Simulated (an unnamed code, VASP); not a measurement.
## ScAs in two plane-wave programs

One calculation is typed for both programs; each brings its own data sets and cutoff. How far apart do they land?

Program: the unnamed code. Level of theory: plane waves, with VASP 6.6.1 beside it; single point at PBEsol. Results are calculated unless marked as measured.

### Step 1. The starting structure

It takes space group Fm-3m (No. 225, cubic). The conventional cell has a = 5.464 Å, b = 5.464 Å, c = 5.464 Å, α = 90.00°, β = 90.00°, γ = 90.00°. Nearest to As lie 6 Sc at 2.73 Å. Nearest to Sc lie 6 As at 2.73 Å. Farther neighbours are not listed.

Coordinates:

```cif
data_structure
_symmetry_space_group_name_H-M 'Fm-3m'
_symmetry_Int_Tables_number 225
_cell_length_a 5.4640
_cell_length_b 5.4640
_cell_length_c 5.4640
_cell_angle_alpha 90.000
_cell_angle_beta 90.000
_cell_angle_gamma 90.000
_cell_volume 163.13
loop_
_atom_site_label
_atom_site_type_symbol
_atom_site_symmetry_multiplicity
_atom_site_Wyckoff_symbol
_atom_site_fract_x
_atom_site_fract_y
_atom_site_fract_z
_atom_site_occupancy
As1 As 4 b 0.50000 0.00000 0.00000 1
Sc1 Sc 4 a 0.00000 0.00000 0.00000 1
```

### Step 2. The unnamed code: single point, PBEsol

The unnamed code runs on its default PAW (the set named soft_2) files.

With cell and atoms fixed, the geometry can't cause a difference; cores, projectors, grids and the points listed under the comparison can.

Contents of input.yaml:

```yaml
crystal:
  lattice:
    - [0.0, 2.732, 2.732]
    - [2.732, 0.0, 2.732]
    - [2.732, 2.732, 0.0]
  atoms:
    - { symbol: As, position: [0.5, 0.5, 0.5] }
    - { symbol: Sc, position: [0.0, 0.0, 0.0] }
hamiltonian:
  xc: pbesol
  pseudopotentials: { kind: paw }
kpoints:
  mp_grid: { grid: [8, 8, 8] }
scf:
  occupations: { method: gaussian, width: 0.05 }
  n_extra_bands: 4
output:
  forces: true
  stress: true
  eigenvalues: true
```

Run with:

```bash
$ dft run input.yaml --threads 2 --pin off --max-ram 4608MiB --backend cpu --events-out ev --progress --plain --runs-dir out
```

Numbers of over 12 decimals in the logs are rounded to 6 here.

What it wrote:

```text
scf.n_extra_bands = 4 over 13 filled bands (N_el = 26.0): the run solves 17 bands
Engine: dft, aarch64-unknown-linux-gnu
Pseudopotentials: kind: paw
Pseudopotential: As, paw, valence charge 15, recommended cutoff 420 eV (normal), As.paw
Pseudopotential: Sc, paw, valence charge 11, recommended cutoff 420 eV (normal), Sc.paw
Functional definition: PBEsol
  exchange = pbesol_x
  correlation = pbesol_c
Crystal: 2 atoms, lattice volume = 40.782 Å³
Basis set: ecut = 420 eV, 821 PW (Γ), exchange–correlation on 54×54×54 points (8 copies of the dense FFT grid, shifted against one another)
Bands: 17, of which v1, the nominal top of the filled ones, is band 13 counted from 1 (12 counted from 0)
Symmetry: 48 space group operations
Space group: Fm-3m (ITA 225), of the structure as read, at distance tolerance 3.4e-5 Å
k-points: 29 of 512
Non-local potential: As, projectors of the file, l = 0: 2, l = 1: 2, l = 2: 3, l = 3: 1
Non-local potential: Sc, projectors of the file, l = 0: 3, l = 1: 2, l = 2: 3, l = 3: 1
PAW form: soft (Blöchl's): semilocal exchange-correlation on the pseudo side does not see the compensation charge
PAW frozen core: As, regenerated for the run's functional, and the local potential with it (the file was generated under x = pbe(κ = 0.804, μ = 0.219515), c = pbe(β = 0.066725))
PAW frozen core: Sc, regenerated for the run's functional, and the local potential with it (the file was generated under x = pbe(κ = 0.804, μ = 0.219515), c = pbe(β = 0.066725))
PAW one-centre angular grid: As, 590 points (default); XC on 64 Gauss nodes
PAW one-centre angular grid: Sc, 590 points (default); XC on 64 Gauss nodes
Initial density: superposition of atomic densities (neutral atoms: chi_scale 0, normalization atom), corrected by the library's trained network
Initial wavefunctions: pseudopotential atomic-orbital guess
Functional: x = pbesol(κ = 0.804, μ = 0.123457), c = pbesol(β = 0.046)
SCF iter   1: F=—  HF=-6927.224503 eV  |F-HF|=—  |Δ(HF+E_count)|=         —  Δρ=2.83e-3  dr2=2.79e-3  ethr=1.77e-3  ⟨swp⟩=4.9  Hψ=2044  notcnv=0
preconditioner: auto → none  [insulator: Δε(μ)=0.153 eV  Ē_g=6.852 eV  σ=0.050 eV  W_gap=0.50  n_scr=14 (ndim 8)  ℏωp=16.4 eV  f_vac=0.000  D(μ)=0.53/eV (n_scr^D=0)  ε∞_Penn≈6.8]
SCF iter   2: F=—  HF=-6927.222964 eV  |F-HF|=—  |Δ(HF+E_count)|=   1.54e-3  Δρ=8.35e-4  dr2=1.63e-4  ethr=1.07e-5  ⟨swp⟩=3.0  Hψ=1214  notcnv=0  defer=1
SCF iter   3: F=—  HF=-6927.222964 eV  |F-HF|=—  |Δ(HF+E_count)|=   8.51e-7  Δρ=2.68e-4  dr2=1.19e-5  ethr=6.25e-7  ⟨swp⟩=2.0  Hψ=689  notcnv=0  defer=1
SCF iter   4: F=—  HF=-6927.222964 eV  |F-HF|=—  |Δ(HF+E_count)|=   7.61e-7  Δρ=8.35e-5  dr2=1.08e-6  ethr=4.56e-8  ⟨swp⟩=2.0  Hψ=809  notcnv=0  defer=1
iter 5 did not close the SCF: its close was put off for the readings that it lacked (scf_convergence_deferred on its scf_iter line)
SCF iter   5: F=-6927.222964 eV  HF=-6927.222964 eV  |F-HF|=1.07e-9  |Δ(HF+E_count)|=   4.07e-7  Δρ=2.97e-6  dr2=2.47e-9  ethr=4.15e-9  ⟨swp⟩=2.5  Hψ=842  notcnv=0  defer=1
SCF iter   6: F=-6927.222964 eV  HF=-6927.222964 eV  |F-HF|=8.73e-11  |Δ(HF+E_count)|=  1.64e-11  Δρ=3.75e-7  dr2=4.91e-11  ethr=9.50e-12  ⟨swp⟩=1.3  Hψ=1476  notcnv=0
SCF 1 converged in 6 iterations: F = -6927.222964 eV  dr2 = 4.91e-11
  greatest PAW one-centre occupation: 0.999 electrons in one spin orbital (limit 2), on the As atom at site 0 (counted from 0), in its partial waves of l = 2
SCF converged after 6 iterations
Free energy (F): -6927.222964 eV
Harris-Foulkes:  -6927.222964 eV  (|F-HF|=8.73e-11)
Internal energy: -6927.222300 eV  (E = F + TS)
E sigma→0 (E₀):  -6927.222632 eV
Entropy (-TS):   -0.000664 eV (-0.332 meV/atom)
Fermi energy:    10.916585 eV
--- Per-component energies (eV) ---
  E_band       = -363.262796
  E_kinetic    = 366.324281
  E_local      = -2423.002846  (includes V_loc(G=0)·N_el)
  E_nonlocal   = -585.840803
  E_hartree    = 1187.010268
  E_xc         = -183.882284
  E_vxc        = -210.276851  (∫ρ·V_xc dr)
  E_paw        = -2724.748351  (= ΣΔE_a)
  E_vpaw       = 115.513083  (= ΣTr[D̂ρ^β])
  E_aug_tail   = 0.000018  (compensation charges beyond the density's cutoff)
  E_ewald      = -2564.178036
  E_core_change = 1.095454  (= ΣΔE_core)
  E_smearing   = -0.000664  (= −TS)
  E_closure    = 0.000000  (closes the sum)
  Σ components = -6927.222964   (vs F -6927.222964, Δ=0.00e0)
--- Forces (eV/Å), atoms counted from 1 ---
  atom   1  As     0.00000000    -0.00000000     0.00000000
  atom   2  Sc    -0.00000000     0.00000000    -0.00000000
  max |Σ_I F_I| component: 3.94e-31 eV/Å
--- Stress (GPa, compression-positive) ---
       -2.527200      -0.000000      -0.000000
       -0.000000      -2.527200       0.000000
        0.000000      -0.000000      -2.527200
  P = ⅓ Tr σ = -2.5272 GPa (-25.272 kbar)
--- Band table (eV; the first three rows and the last of 29) ---
  k-point 0: bands = [... 9 lower, -0.6908, 11.8994, 11.8994, 11.8994, 11.9361, 11.9361, 11.9361, 12.3967]
  k-point 1: bands = [... 9 lower, -0.5048, 10.2563, 10.7978, 10.7978, 12.1746, 12.1746, 12.5531, 13.6280]
  k-point 2: bands = [... 9 lower, 0.0041, 8.3082, 9.8315, 9.8315, 12.6233, 12.6233, 12.8478, 15.1335]
  k-point 28: bands = [... 9 lower, 1.0597, 7.9293, 7.9293, 8.5165, 13.1658, 13.1658, 13.7673, 13.8839]
```

Wall time 0.83 s (2 threads of Arm Neoverse V1, shared host); peak memory 0.31 GiB.

The run ends at a pressure of -2.53 GPa.

### Step 3. VASP: single point, PBEsol

The same cell, functional, mesh and smearing now go to VASP, with its own data sets and cutoff.

Lines of VASP's logs that name or quote its potential files are left out.

Contents of INCAR:

```
SYSTEM = ScAs
PREC = Accurate
ENCUT = 400
EDIFF = 1E-05
NELM = 100
ISMEAR = 0
SIGMA = 0.05
LREAL = .FALSE.
ALGO = Normal
GGA = PS
NBANDS = 14
LORBIT = 11
LWAVE = .FALSE.
LCHARG = .FALSE.
KPAR = 4
```

Contents of POSCAR:

```
ScAs
1.0
    0.0000000000      2.7320000000      2.7320000000
    2.7320000000      0.0000000000      2.7320000000
    2.7320000000      2.7320000000      0.0000000000
As Sc
1 1
Direct
    0.5000000000      0.5000000000      0.5000000000
    0.0000000000      0.0000000000      0.0000000000
```

Contents of KPOINTS:

```
Automatic mesh
0
Gamma
8 8 8
0 0 0
```

The projector-augmented-wave data sets are As and Sc_sv (PBE family, release 64).

Run with:

```bash
$ mpirun -np 4 vasp_std
```

What it wrote:

```text
[banner, memory and clock lines left out]
running    4 mpi-ranks, on    1 nodes
 distrk:  each k-point on    1 cores,    4 groups
 distr:  one band on    1 cores,    1 groups

 POSCAR found type information on POSCAR AsSc
 POSCAR found :  2 types and       2 ions
|                                                                             |
|               ----> ADVICE to this user running VASP <----                  |
|                                                                             |
|     You enforced a specific xc type in the INCAR file but a different       |
|     [... a line on the potential file left out ...]
|     I HOPE YOU KNOW WHAT YOU ARE DOING!                                     |
|                                                                             |

 LDA part: xc-table for (Slater+PW92), standard interpolation
 POSCAR, INCAR and KPOINTS ok, starting setup
 FFT: planning ... GRIDC
 FFT: planning ... GRID_SOFT
 FFT: planning ... GRID
 WAVECAR not read
 entering main loop
       N       E                     dE             d eps       ncg     rms          rms(c)
DAV:   1     0.940726689752E+02    0.94073E+02   -0.61637E+03   820   0.924E+02
DAV:   2    -0.113979307551E+02   -0.10547E+03   -0.99667E+02   830   0.305E+02
DAV:   3    -0.163619558604E+02   -0.49640E+01   -0.47609E+01  1254   0.639E+01
DAV:   4    -0.164829112840E+02   -0.12096E+00   -0.12081E+00   976   0.874E+00
DAV:   5    -0.164854564760E+02   -0.25452E-02   -0.25451E-02  1122   0.117E+00    0.841E+00
DAV:   6    -0.145681884720E+02    0.19173E+01   -0.36015E+00  1256   0.258E+01    0.240E+00
DAV:   7    -0.145383188229E+02    0.29870E-01   -0.13539E-01  1178   0.328E+00    0.148E+00
DAV:   8    -0.145282357853E+02    0.10083E-01   -0.28178E-02   966   0.163E+00    0.305E-01
DAV:   9    -0.145273661964E+02    0.86959E-03   -0.20725E-03  1228   0.699E-01    0.168E-01
DAV:  10    -0.145275593486E+02   -0.19315E-03   -0.63964E-04  1226   0.389E-01    0.133E-01
DAV:  11    -0.145273713887E+02    0.18796E-03   -0.27388E-04  1190   0.296E-01    0.221E-02
DAV:  12    -0.145273711944E+02    0.19428E-06   -0.62672E-06   582   0.196E-02
   1 F= -.14527371E+02 E0= -.14527039E+02  d E =-.664720E-03
```

From OUTCAR (step 3):

```text
ion  position               nearest neighbor table
   1  0.500  0.500  0.500-   2 2.73   2 2.73   2 2.73   2 2.73   2 2.73   2 2.73
   2  0.000  0.000  0.000-   1 2.73   1 2.73   1 2.73   1 2.73   1 2.73   1 2.73

  LATTYP: Found a face centered cubic cell.
 ALAT       =     5.4640000000

 Subroutine GETGRP returns: Found 48 space group operations
 (whereof 48 operations were pure point group operations)

The static configuration has the point symmetry O_h .

 Found     29 irreducible k-points:

   k-points           NKPTS =     29   k-points in BZ     NKDIM =     29   number of bands    NBANDS=     14

   dimension x,y,z NGX =    28 NGY =   28 NGZ =   28
   dimension x,y,z NGXF=    56 NGYF=   56 NGZF=   56

   ENCUT  =  400.0 eV  29.40 Ry    5.42 a.u.   6.30  6.30  6.30*2*pi/ulx,y,z

   NELECT =      16.0000    total number of electrons

 k-points in reciprocal lattice and weights: Automatic mesh
   0.00000000  0.00000000  0.00000000       0.002
   0.12500000  0.00000000  0.00000000       0.016
   0.25000000  0.00000000  0.00000000       0.016
   0.37500000  0.00000000  0.00000000       0.016
   0.50000000  0.00000000  0.00000000       0.008
   0.12500000  0.12500000  0.00000000       0.012
   0.25000000  0.12500000  0.00000000       0.047
   0.37500000  0.12500000  0.00000000       0.047
   0.50000000  0.12500000  0.00000000       0.047
[...]
-0.37500000  0.50000000  0.12500000       0.023
  -0.25000000  0.50000000  0.25000000       0.012

 average (electrostatic) potential at core
       1 -48.6513       2 -46.0580

 E-fermi :   4.7669

 k-point     1 :       0.0000    0.0000    0.0000
  band No.  band energies     occupation
      1     -44.5281      2.00000
      2     -23.2239      2.00000
      3     -23.2239      2.00000
      4     -23.2239      2.00000
      5      -6.8432      2.00000
      6       5.7625      0.00000
      7       5.7625      0.00000
      8       5.7625      0.00000
      9       5.7758      0.00000
     10       5.7758      0.00000
    ...

 k-point     2 :       0.1250    0.0000    0.0000
  band No.  band energies     occupation
    ...
      4     -23.2250      2.00000
      5      -6.6558      2.00000
      6       4.1073      2.00000
      7       4.6485      1.99919
      8       4.6485      1.99919
      9       6.0157      0.00000
     10       6.0157      0.00000
     11       6.4018      0.00000
     12       7.4822      0.00000
     13       7.4822      0.00000
    ...

 k-point     3 :       0.2500    0.0000    0.0000
  band No.  band energies     occupation
    ...
      4     -23.2277      2.00000
      5      -6.1428      2.00000
      6       2.1545      2.00000
      7       3.6784      2.00000
      8       3.6784      2.00000
      9       6.4651      0.00000
     10       6.4651      0.00000
     11       6.6955      0.00000
     12       8.9883      0.00000
     13       8.9883      0.00000
    ...

  Total       -0.5995328     -0.5995328     -0.5995328     -0.0000000      0.0000000      0.0000000
  in kB      -23.5532831    -23.5532831    -23.5532831     -0.0000000      0.0000000      0.0000000
  external PRESSURE =     -23.5532831 kB  Pullay stress =       0.0000000 kB

  energy-cutoff  :      400.00
  volume of cell :       40.78
      direct lattice vectors                 reciprocal lattice vectors
     0.000000000  2.732000000  2.732000000    -0.183016105  0.183016105  0.183016105
     2.732000000  0.000000000  2.732000000     0.183016105 -0.183016105  0.183016105
     2.732000000  2.732000000  0.000000000     0.183016105  0.183016105 -0.183016105

 POSITION                                       TOTAL-FORCE (eV/Angst)
 -----------------------------------------------------------------------------------
      2.73200      2.73200      2.73200        -0.000000     -0.000000      0.000000
      0.00000      0.00000      0.00000         0.000000      0.000000     -0.000000
 -----------------------------------------------------------------------------------
    total drift:                               -0.000000      0.000000      0.000000

  FREE ENERGIE OF THE ION-ELECTRON SYSTEM (eV)
  ---------------------------------------------------
  free  energy   TOTEN  =       -14.5273711944 eV

  energy  without entropy=      -14.5267064745  energy(sigma->0) =      -14.52703883

 total charge
# of ion       s       p       d       tot
------------------------------------------
    1        1.211   1.662   0.018   2.891
    2        2.178   6.146   1.073   9.397
--------------------------------------------------
tot          3.389   7.808   1.091  12.288

[... 3 further parts left out ...]
```

The run ends at a pressure of -2.36 GPa.

### Step 4. Comparison

Known differences besides the potentials themselves: the data sets hold 26 valence electrons in the unnamed code (default PAW (the set named soft_2) files) and 16 in VASP; the cutoff is 420 eV in the unnamed code and 400 eV in VASP; the unnamed code makes its cores anew for this functional, VASP keeps those of its PBE data sets; VASP leaves aspherical gradient terms in its spheres out (LASPH is not set), the unnamed code keeps them. Total energies have different zeros and are not compared.

The two programs side by side:

```csv
quantity,unnamed code,VASP,difference
pressure (GPa),-2.53,-2.36,-0.17
```

### Step 5. Results

| Item | Value |
| --- | --- |
| difference in pressure (single point, PBEsol) | -0.17 GPa |

**Reading.** The difference in pressure is -0.17 GPa (single point, PBEsol), within the 1 GPa picked in this series as the mark of a large difference. Such differences can come from data sets, numerical settings and the points named under the comparisons, not from the functional's error against experiment.

[Lines on the potential files, build, host, timing and source positions are cut from VASP's logs without a mark.]

[Logs are printed without paths, hosts, clocks, repeated set-up lines and the standing remarks that a program may print on its own settings, such as how far it seeks lower states.]

[Hosts, paths, dates, database ids (printed as entryN), source tags and the programs' standing remarks are cut or masked in the printed files.]
